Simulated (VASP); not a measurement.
Set up this calculation in VASP 6.6.1, as the native input.

| Item | Value |
| --- | --- |
| Task | single point |
| Functional | PBE |
| Potentials or basis | VASP PAW PBE potentials, release 64 (Re) |
| Cutoff | 520 eV |
| k mesh | 1 × 1 × 13 |
| Occupations | gaussian, width 0.05 eV |
| Spin | collinear spin, typed start |
| Starting moments | [1.5, 1.5] μB |
| Dipole correction | no |
| Further INCAR settings | ALGO = Normal; EDIFF = 1e-07; NBANDS = 18 |

The structure of Re lies in POSCAR:

```
Re
1.0
    9.0000000000      0.0000000000      0.0000000000
    0.0000000000      9.3000000000      0.0000000000
    0.0000000000      0.0000000000      4.8492113604
Re
2
Direct
    0.5000000000      0.5000000000     -0.0045511174
    0.5000000000      0.5000000000      0.4695511174
```

These files were run (other wordings do the same):

INCAR

```
  ALGO = Normal
  EDIFF = 1E-7
  ENCUT = 520
  GGA = PE
  ISIF = 2
  ISMEAR = 0
  ISPIN = 2
  LASPH = True
  LCHARG = False
  LMAXMIX = 4
  LORBIT = 11
  LREAL = False
  LWAVE = False
  MAGMOM = 1.5 1.5
  NBANDS = 18
  NELM = 150
  PREC = Accurate
  SIGMA = 0.05
```

KPOINTS

```
k-points
0
Gamma
  1 1 13
```

Potentials or basis: VASP PAW PBE potentials, release 64 (Re).

Run with:

```sh
$ cat potpaw_PBE.64/Re/POTCAR > POTCAR
$ mpirun -np 1 vasp_std > vasp.out
```

Results of the run:

| Property | Result |
| --- | --- |
| Largest force | 2.411 eV/Å |
| Band gap on the k mesh | none (metal or under the smearing width) |
| Net moment | 0.78 μB per cell |
| Site moments | Re +0.32 μB |
| Valence electrons inside the program's atomic spheres | Re 5.60 |

Run time: 120 s on 1 thread of AMD EPYC 9R45 96-Core Processor (Zen 5), on a shared host, peak memory 0.54 GiB.
